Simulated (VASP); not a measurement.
# BiSCl (Pnma) in VASP: single point with LDA

Aim: the single point of BiSCl with LDA.

All numbers are computed with VASP 6.6.1; they aren't measurements. Logs are shortened: lines on timing, memory, paths and dates and some standing lists are left out, and cuts for length are marked.

**1. The cell of the first run**

The structure is orthorhombic, space group Pnma (No. 62). The conventional cell has a = 7.557 Å, b = 3.929 Å, c = 9.730 Å, α = 90.00°, β = 90.00°, γ = 90.00°. Bi (site symmetry m) has 4 S at 2.62 to 3.31 Å and 4 Cl at 2.89 to 3.23 Å within 3.5 Å. S (site symmetry m) has 4 Bi at 2.62 to 3.31 Å and 5 Cl at 3.26 to 3.49 Å and 2 S at 3.53 Å within 3.6 Å. Within 4.0 Å of Cl (site symmetry m) lie 4 Bi at 2.89 to 3.23 Å and 6 S at 3.26 to 3.83 Å and 4 Cl at 3.93 to 3.95 Å.

**2. Single point, LDA**

Contents of INCAR:

```
SYSTEM = BiSCl
PREC = Accurate
ENCUT = 520
EDIFF = 1E-7
ISMEAR = -1
SIGMA = 0.01
LREAL = .FALSE.
LASPH = .TRUE.
NELM = 60
ALGO = Normal
ISIF = 2
LWAVE = .FALSE.
LCHARG = .FALSE.
NBANDS = 68
```

Contents of KPOINTS:

```
regular mesh
0
G
  4 7 3
  0 0 0
```

Contents of POSCAR:

```
BiSCl
1.0
    7.5571895131      0.0000000000      0.0000000000
    0.0000000000      3.9294826425      0.0000000000
    0.0000000000      0.0000000000      9.7302773731
Bi S Cl
4 4 4
Direct
    0.1477218019      0.2500000000      0.1343086900
    0.8522781981      0.7500000000      0.8656913100
    0.6477218019      0.2500000000      0.3656913100
    0.3522781981      0.7500000000      0.6343086900
    0.1822837668      0.7500000000      0.9480530768
    0.3177162332      0.2500000000      0.4480530768
    0.6822837668      0.7500000000      0.5519469232
    0.8177162332      0.2500000000      0.0519469232
    0.0201794685      0.2500000000      0.6910290441
    0.4798205315      0.7500000000      0.1910290441
    0.5201794685      0.2500000000      0.8089709559
    0.9798205315      0.7500000000      0.3089709559
```

Potentials or basis: VASP PAW LDA potentials, release 64 (Bi_d, S, Cl).

On the command line:

```console
$ cat potpaw_LDA.64/Bi_d/POTCAR potpaw_LDA.64/S/POTCAR potpaw_LDA.64/Cl/POTCAR > POTCAR
$ mpirun -np 1 vasp_std > vasp.out
```

OUTCAR:

```text
SYSTEM = BiSCl
   PREC = Accurate
   ENCUT = 520
   EDIFF = 1E-7
   ISMEAR = -1
   LREAL = .FALSE.
   LASPH = .TRUE.
   NELM = 60
   ISIF = 2

 ion  position               nearest neighbor table
   1  0.148  0.250  0.134-   8 2.62   5 2.69   5 2.69  12 2.89  12 2.89  10 3.23  10 3.23   6 3.31

   2  0.852  0.750  0.866-   5 2.62   8 2.69   8 2.69   9 2.89   9 2.89  11 3.23  11 3.23   7 3.31

   3  0.648  0.250  0.366-   6 2.62   7 2.69   7 2.69  10 2.89  10 2.89  12 3.23  12 3.23   8 3.31

   4  0.352  0.750  0.634-   7 2.62   6 2.69   6 2.69  11 2.89  11 2.89   9 3.23   9 3.23   5 3.31

   5  0.182  0.750  0.948-   2 2.62   1 2.69   1 2.69   4 3.31
   6  0.318  0.250  0.448-   3 2.62   4 2.69   4 2.69   1 3.31
   7  0.682  0.750  0.552-   4 2.62   3 2.69   3 2.69   2 3.31
   8  0.818  0.250  0.052-   1 2.62   2 2.69   2 2.69   3 3.31
   9  0.020  0.250  0.691-   2 2.89   2 2.89   4 3.23   4 3.23
  10  0.480  0.750  0.191-   3 2.89   3 2.89   1 3.23   1 3.23
  11  0.520  0.250  0.809-   4 2.89   4 2.89   2 3.23   2 3.23
  12  0.980  0.750  0.309-   1 2.89   1 2.89   3 3.23   3 3.23

  LATTYP: Found a simple orthorhombic cell.
 ALAT       =     3.9294826425
 B/A-ratio  =     1.9232021619
 C/A-ratio  =     2.4762235282

  Lattice vectors:

 A1 = (   0.0000000000,  -3.9294826425,   0.0000000000)
 A2 = (   7.5571895131,   0.0000000000,   0.0000000000)
 A3 = (   0.0000000000,   0.0000000000,   9.7302773731)

Analysis of symmetry for initial positions (statically):
=====================================================================
 Subroutine PRICEL returns:
 Original cell was already a primitive cell.

 Routine SETGRP: Setting up the symmetry group for a
 simple orthorhombic supercell.

 Subroutine GETGRP returns: Found  8 space group operations
 (whereof  2 operations were pure point group operations)
 out of a pool of  8 trial point group operations.

The static configuration has the point symmetry S_2 .
 The point group associated with its full space group is D_2h.

Analysis of symmetry for dynamics (positions and initial velocities):
=====================================================================
 Subroutine PRICEL returns:
 Original cell was already a primitive cell.

 Routine SETGRP: Setting up the symmetry group for a
 simple orthorhombic supercell.

 Subroutine GETGRP returns: Found  8 space group operations
 (whereof  2 operations were pure point group operations)
 out of a pool of  8 trial point group operations.

The dynamic configuration has the point symmetry S_2 .
 The point group associated with its full space group is D_2h.

 Subroutine INISYM returns: Found  8 space group operations
 (whereof  2 operations are pure point group operations),
 and found     1 'primitive' translations

----------------------------------------------------------------------------------------

                                     Primitive cell

  volume of cell :     288.9488

  direct lattice vectors                    reciprocal lattice vectors
     7.557189513  0.000000000  0.000000000     0.132324325  0.000000000  0.000000000
     0.000000000  3.929482643  0.000000000     0.000000000  0.254486428  0.000000000
     0.000000000  0.000000000  9.730277373     0.000000000  0.000000000  0.102771993

  length of vectors
     7.557189513  3.929482643  9.730277373     0.132324325  0.254486428  0.102771993

  position of ions in fractional coordinates (direct lattice)
     0.147721802  0.250000000  0.134308690
     0.852278198  0.750000000  0.865691310
     0.647721802  0.250000000  0.365691310
     0.352278198  0.750000000  0.634308690
     0.182283767  0.750000000  0.948053077
     0.317716233  0.250000000  0.448053077
     0.682283767  0.750000000  0.551946923
     0.817716233  0.250000000  0.051946923
     0.020179468  0.250000000  0.691029044
     0.479820532  0.750000000  0.191029044
     0.520179468  0.250000000  0.808970956
     0.979820532  0.750000000  0.308970956

  ion indices of the primitive-cell ions
   primitive index   ion index
                 1           1
                 2           2
                 3           3
                 4           4
                 5           5
                 6           6
                 7           7
                 8           8
                 9           9
                10          10
                11          11
                12          12

----------------------------------------------------------------------------------------

 KPOINTS: regular mesh

Automatic generation of k-mesh.
 Grid dimensions read from file:
 generate k-points for:    4    7    3

 Generating k-lattice:

  Cartesian coordinates                     Fractional coordinates (reciprocal lattice)
     0.033081081  0.000000000  0.000000000     0.250000000  0.000000000  0.000000000
     0.000000000  0.036355204  0.000000000     0.000000000  0.142857143  0.000000000
     0.000000000  0.000000000  0.034257331     0.000000000  0.000000000  0.333333333

  Length of vectors
     0.033081081  0.036355204  0.034257331

  Shift w.r.t. Gamma in fractional coordinates (k-lattice)
     0.000000000  0.000000000  0.000000000

 Subroutine IBZKPT returns following result:
 ===========================================

 Found     24 irreducible k-points:

 Following reciprocal coordinates:
            Coordinates               Weight
  0.000000  0.000000  0.000000      1.000000
  0.250000  0.000000  0.000000      2.000000
  0.500000  0.000000  0.000000      1.000000
  0.000000  0.142857  0.000000      2.000000
  0.250000  0.142857  0.000000      4.000000
  0.500000  0.142857  0.000000      2.000000
[... 16 lines left out ...]
  0.250000  0.428571  0.333333      8.000000
  0.500000  0.428571  0.333333      4.000000
   k-points           NKPTS =     24   k-points in BZ     NKDIM =     24   number of bands    NBANDS=     68
   number of dos      NEDOS =    301   number of ions     NIONS =     12
   total plane-waves  NPLWV = 120960
   dimension x,y,z NGX =    56 NGY =   30 NGZ =   72
   dimension x,y,z NGXF=   112 NGYF=   60 NGZF=  144
   ions per type =               4   4   4
   NGX,Y,Z   is equivalent  to a cutoff of  12.32, 12.69, 12.30 a.u.
   NGXF,Y,Z  is equivalent  to a cutoff of  24.64, 25.38, 24.60 a.u.
 SYSTEM =  BiSCl
   PREC   = accura    normal or accurate (medium, high low for compatibility)
   ISTART =      0    job   : 0-new  1-cont  2-samecut
   ICHARG =      2    charge: 1-file 2-atom 10-const
   ISPIN  =      1    spin polarized calculation?
   LNONCOLLINEAR =      F non collinear calculations
   LSORBIT =      F    spin-orbit coupling
   LASPH  =      T    aspherical Exc in radial PAW
   ENCUT  =  520.0 eV  38.22 Ry    6.18 a.u.  14.05  7.31 18.09*2*pi/ulx,y,z
   NELM   =     60;   NELMIN=  2; NELMDL= -5     # of ELM steps
   EDIFF  = 0.1E-06   stopping-criterion for ELM
   LREAL  =      F    real-space projection
   EDIFFG = 0.1E-05   stopping-criterion for IOM
   NSW    =      0    number of steps for IOM
   IBRION =     -1    ionic relax: 0-MD 1-quasi-New 2-CG
   NFREE  =      0    steps in history (QN), initial steepest desc. (CG)
   ISIF   =      2    stress and relaxation
   ISYM   =      2    0-nonsym 1-usesym 2-fastsym
   POTIM  = 0.5000    time-step for ionic-motion
   TEBEG  =    0.0;   TEEND  =   0.0 temperature during run
   PSTRESS=    0.0 pullay stress
   NELECT =     112.0000    total number of electrons
   NUPDOWN=      -1.0000    fix difference up-down
   EMIN   =  10.00;   EMAX   =-10.00  energy-range for DOS
   EFERMI =   0.00;   METHOD = LEGACY
   ISMEAR =    -1;   SIGMA  =   0.01  broadening in eV -4-tet -1-fermi 0-gaus
   EFERMI_NEDOS =   21; number of points for ismear=-14 and -15
   IALGO  =     38    algorithm
   IMIX   =      4    mixing-type and parameters
     AMIX     =   0.40;   BMIX     =  1.00
     AMIX_MAG =   1.60;   BMIX_MAG =  1.00
  volume/ion in A,a.u.               =      24.08       162.49
  Fermi-wavevector in a.u.,A,eV,Ry     =   1.193641  2.255655 19.385306  1.424780
  Thomas-Fermi vector in A             =   2.329651
   LORBIT       =      0    0 simple, 1 ext, 2 COOP (PROOUT), +10 PAW based schemes
   GGA     = CA    functional components
   LHFCALC =     F    Hartree Fock is set to
   AEXX    =    0.0000 exact exchange contribution
   IVDW    =     0    specifies the selected vdW correction
   LEPSILON=     F    determine dielectric tensor
   LRPA    =     F    only Hartree local field effects (RPA)
 non-spin polarized calculation
  energy-cutoff  :      520.00
  volume of cell :      288.95
 maximum number of plane-waves:      7820
   NGX = 29   NGY = 15   NGZ = 37

 number of electron     111.9999981 magnetization

 Free energy of the ion-electron system (eV)
  ---------------------------------------------------
  ext. energy  EPLUGINS =         0.00000000
  ---------------------------------------------------
  free energy    TOTEN  =       -54.00575532 eV

  energy without entropy =      -54.00575532  energy(sigma->0) =      -54.00575532

 E-fermi :   4.8034     XC(G=0): -10.0496

 val. band max:        4.5330258870   @ k =   0.0000   0.1429   0.0000
 cond. band min:       6.1263782768   @ k =   0.0000   0.0000   0.0000
 fundamental gap:      1.5933523898
 Fermi energy:         4.8034215301

 k-point     1 :       0.0000    0.0000    0.0000
  band No.  band energies     occupation
      1     -17.9064      2.00000
      2     -17.9017      2.00000
      3     -17.8925      2.00000
      4     -17.8904      2.00000
      5     -17.8759      2.00000
      6     -17.8751      2.00000
[... 60 lines left out ...]
     67       9.2873      0.00000
     68       9.4781      0.00000
[... 1631 lines left out ...]
     67       9.5691      0.00000
     68       9.5691      0.00000

------------------------ aborting loop because EDIFF is reached ----------------------------------------

  FORCE on cell =-STRESS in cart. coord.  units (eV):
  Direction    XX          YY          ZZ          XY          YZ          ZX
  --------------------------------------------------------------------------------------
  -------------------------------------------------------------------------------------
  Total        0.0182725      0.0854291      0.0760508      0.0000000      0.0000000      0.0000000
  in kB        0.1013181      0.4736914      0.4216904      0.0000000      0.0000000      0.0000000
  external PRESSURE =       0.3322333 kB  Pullay stress =       0.0000000 kB

 VOLUME and BASIS-vectors are now :
 -----------------------------------------------------------------------------
  energy-cutoff  :      520.00
  volume of cell :      288.95
      direct lattice vectors                 reciprocal lattice vectors
     7.557189513  0.000000000  0.000000000     0.132324325  0.000000000  0.000000000
     0.000000000  3.929482643  0.000000000     0.000000000  0.254486428  0.000000000
     0.000000000  0.000000000  9.730277373     0.000000000  0.000000000  0.102771993

 POSITION                                       TOTAL-FORCE (eV/Angst)
 -----------------------------------------------------------------------------------
      1.11636      0.98237      1.30686         0.003541     -0.000000      0.011869
      6.44083      2.94711      8.42342        -0.003541      0.000000     -0.011869
      4.89496      0.98237      3.55828         0.003541      0.000000     -0.011869
      2.66223      2.94711      6.17200        -0.003541     -0.000000      0.011869
      1.37755      2.94711      9.22482         0.005389     -0.000000     -0.011068
      2.40104      0.98237      4.35968        -0.005389     -0.000000     -0.011068
      5.15615      2.94711      5.37060         0.005389     -0.000000      0.011068
      6.17964      0.98237      0.50546        -0.005389      0.000000      0.011068
      0.15250      0.98237      6.72390        -0.000251     -0.000000     -0.008150
      3.62609      2.94711      1.85877         0.000251     -0.000000     -0.008150
      3.93109      0.98237      7.87151        -0.000251     -0.000000      0.008150
      7.40469      2.94711      3.00637         0.000251     -0.000000      0.008150
 -----------------------------------------------------------------------------------
    total drift:                                0.000000      0.000000      0.000000

  FREE ENERGIE OF THE ION-ELECTRON SYSTEM (eV)
  ---------------------------------------------------
  free  energy   TOTEN  =       -54.0057553201 eV

  energy  without entropy=      -54.0057553201  energy(sigma->0) =      -54.00575532
```

Run time: 7.4 min. Hardware: 1 thread of Intel Xeon Platinum 8375C at 2.90GHz (Ice Lake), shared host; peak memory 0.49 GiB.

Results:

* Free energy: -54.0058 eV
* Pressure: 0.0 GPa
* Largest force: 0.012 eV/Å
* Band gap on the k mesh: 1.59 eV (least direct gap 1.71 eV)

Forces in eV/Å, atoms in the order of the input:
```
Bi   0.004  0.000  0.012
Bi  -0.004  0.000 -0.012
Bi   0.004  0.000 -0.012
Bi  -0.004  0.000  0.012
S    0.005  0.000 -0.011
S   -0.005  0.000 -0.011
S    0.005  0.000  0.011
S   -0.005  0.000  0.011
Cl   0.000  0.000 -0.008
Cl   0.000  0.000 -0.008
Cl   0.000  0.000  0.008
Cl   0.000  0.000  0.008
```

Caveat: spin-orbit coupling is left out, which moves the levels of the heavy elements.
